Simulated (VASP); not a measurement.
# W, band structure: which settings are enough?

W, Fm-3m (no. 225), 1 atom in the cell. PBE; PAW potentials W_sv (PBE set). VASP 6.6.1.

Wanted: band energies at the path's corners within 0.006 eV.

What the run is for: bands; Accuracy asked: tight; Route: KPOINTS_OPT.

Band energies at the path's corners: counted from the Fermi level of the mesh, whose own shifts they hold.

POSCAR:
```
W
1.0
    0.0000000000      2.0300000000      2.0300000000
    2.0300000000      0.0000000000      2.0300000000
    2.0300000000      2.0300000000      0.0000000000
W
1
Direct
    0.0000000000      0.0000000000      0.0000000000
```

The series start from Plane-wave cutoff (eV): 260; Smearing width (eV): 0.1; k-point mesh: 13 × 13 × 13; Electronic threshold (eV): 1e-6; Precision mode (PREC): Accurate; Bands in all (NBANDS): 21; Aspherical gradient terms in the spheres (LASPH): yes; Highest l that the mixer handles (LMAXMIX): 4. Each series keeps the choices made before it, and each single choice may use up half of a tolerance.

## Plane-wave cutoff (eV)

| Plane-wave cutoff (eV) | Band energies at the path's corners, largest deviation (eV) | Time (s) |
|---|---|---|
| 180 | 0.1162 | 7.2 |
| 220 | 0.0194 | 7.1 |
| 260 | 0.0050 | 9.9 |
| 290 | 0.0041 | 9.3 |
| 360 | 0.0011 | 14 |
| 450 | 0.0003 | 17 |
| 500 (reference) | 0.0000 | 24 |

## Smearing width (eV)

| Smearing width (eV) | Band energies at the path's corners, largest deviation (eV) | Time (s) |
|---|---|---|
| 0.4 | 0.0085 | 15 |
| 0.3 | 0.0154 | 14 |
| 0.2 | 0.0151 | 14 |
| 0.15 | 0.0122 | 14 |
| 0.1 | 0.0080 | 14 |
| 0.05 (reference) | 0.0000 | 14 |

These runs use the 13 × 13 × 13 mesh.

## k-point mesh

| k-point mesh | Band energies at the path's corners, largest deviation (eV) | Time (s) |
|---|---|---|
| 5 × 5 × 5 | 0.4620 | 7.6 |
| 6 × 6 × 6 | 0.2120 | 8.0 |
| 8 × 8 × 8 | 0.0697 | 8.9 |
| 10 × 10 × 10 | 0.0454 | 11 |
| 13 × 13 × 13 | 0.0269 | 14 |
| 15 × 15 × 15 | 0.0045 | 16 |
| 18 × 18 × 18 (reference) | 0.0000 | 22 |

## Electronic threshold (eV)

| Electronic threshold (eV) | Band energies at the path's corners, largest deviation (eV) | Time (s) |
|---|---|---|
| 0.001 | 0.0017 | 18 |
| 0.0001 | 0.0017 | 18 |
| 1e-5 | 0.0001 | 20 |
| 1e-6 | 0.0000 | 22 |
| 1e-7 (reference) | 0.0000 | 25 |

## Precision mode (PREC)

| Precision mode (PREC) | Band energies at the path's corners, largest deviation (eV) | Time (s) |
|---|---|---|
| SingleN | 0.0004 | 10 |
| Normal | 0.0001 | 11 |
| Accurate (reference) | 0.0000 | 18 |

## Bands in all (NBANDS)

| Bands in all (NBANDS) | Band energies at the path's corners, largest deviation (eV) | Time (s) |
|---|---|---|
| 12 | 0.0001 | 6.1 |
| 13 | 0.0001 | 6.6 |
| 14 | 0.0002 | 7.2 |
| 16 | 0.0003 | 8.5 |
| 21 | 0.0004 | 10 |
| 31 (reference) | 0.0000 | 16 |

## Aspherical gradient terms in the spheres (LASPH)

| Aspherical gradient terms in the spheres (LASPH) | Band energies at the path's corners, largest deviation (eV) | Time (s) |
|---|---|---|
| yes | 0.0000 | 6.1 |
| no | 0.0033 | 5.9 |

## Highest l that the mixer handles (LMAXMIX)

| Highest l that the mixer handles (LMAXMIX) | Band energies at the path's corners, largest deviation (eV) | Time (s) |
|---|---|---|
| 4 | 0.0000 | 6.1 |
| 2 | 0.0001 | 6.2 |
| 6 | 0.0000 | 6.2 |

## Question

The rows run from the loosest to the tightest (no order: aspherical gradient terms in the spheres, highest l that the mixer handles). For each series: choose the loosest value from which every tighter one stays within half of the tolerance; where there is no order, keep the first row unless others stay within half of the tolerance and take at least 30 % less time, and then take the fastest.

## Answer

- Plane-wave cutoff (eV): 360
- Smearing width (eV): 0.05, the tightest run, since the next looser one is off by more than half of the tolerance (convergence isn't shown beyond it)
- k-point mesh: 18 × 18 × 18, the tightest run, since the next looser one is off by more than half of the tolerance (convergence isn't shown beyond it)
- Electronic threshold (eV): 0.001
- Precision mode (PREC): SingleN
- Bands in all (NBANDS): 12
- Aspherical gradient terms in the spheres (LASPH): yes
- Highest l that the mixer handles (LMAXMIX): 4

## All choices together

| Input | Band energies at the path's corners, largest deviation (eV) | Time (s) |
|---|---|---|
| the program's defaults (naive) | 0.1783 | 2.0 |
| chosen settings | 0.0017 | 6.1 |
| reference settings throughout | 0.0000 | 68 |

The chosen settings stay within the tolerance of the reference run, but the reference itself isn't shown to be converged in: Smearing width (eV), k-point mesh.

## The input

INCAR:
```
SYSTEM = W
ALGO     = Normal         ! electronic algorithm
EDIFF    = 0.001          ! SCF threshold, eV
ENCUT    = 360            ! plane-wave cutoff, eV
GGA      = PE             ! functional
GGA_COMPAT= .False.      
ISMEAR   = 1              ! smearing method
LASPH    = .True.         ! aspherical terms in the spheres
LCHARG   = .False.        ! write CHGCAR
LMAXMIX  = 4              ! l up to which the mixer works
LREAL    = .False.        ! projectors in reciprocal space
LWAVE    = .False.        ! write WAVECAR
NBANDS   = 12             ! bands
NELM     = 120            ! most SCF steps
PREC     = SingleN        ! precision mode
SIGMA    = 0.05           ! smearing width, eV
```

KPOINTS:
```
Automatic mesh
0
Gamma
  18 18 18
  0 0 0
```

KPOINTS_OPT:
```
path GXWKGLUWLK,UX
12
line-mode
reciprocal
 0.0000000000  0.0000000000  0.0000000000  G
 0.5000000000  0.0000000000  0.5000000000  X

 0.5000000000  0.0000000000  0.5000000000  X
 0.5000000000  0.2500000000  0.7500000000  W

 0.5000000000  0.2500000000  0.7500000000  W
 0.3750000000  0.3750000000  0.7500000000  K

 0.3750000000  0.3750000000  0.7500000000  K
 0.0000000000  0.0000000000  0.0000000000  G

 0.0000000000  0.0000000000  0.0000000000  G
 0.5000000000  0.5000000000  0.5000000000  L

 0.5000000000  0.5000000000  0.5000000000  L
 0.6250000000  0.2500000000  0.6250000000  U

 0.6250000000  0.2500000000  0.6250000000  U
 0.5000000000  0.2500000000  0.7500000000  W

 0.5000000000  0.2500000000  0.7500000000  W
 0.5000000000  0.5000000000  0.5000000000  L

 0.5000000000  0.5000000000  0.5000000000  L
 0.3750000000  0.3750000000  0.7500000000  K

 0.6250000000  0.2500000000  0.6250000000  U
 0.5000000000  0.0000000000  0.5000000000  X
```

Commands:
```
cat potpaw_PBE.64/W_sv/POTCAR > POTCAR
mpirun -np 1 vasp_std > vasp.out
```

Limits: Spin-orbit coupling is off, though it shifts bands of the heavy elements by a tenth of an eV or more.

The chosen input took VASP 6.6.1 6.1 s on 1 core (AMD EPYC 9R45 (Zen 5)), a shared host.

## An input that fails: fixed density asked without a density file (and a path of k points in place of the mesh)

VASP's message: ERROR: charge density could not be read from file CHGCAR for ICHARG>10.

Changes against the starting input:
```
- NELM = 120
+ NELM = 53
+ ICHARG = 11
```
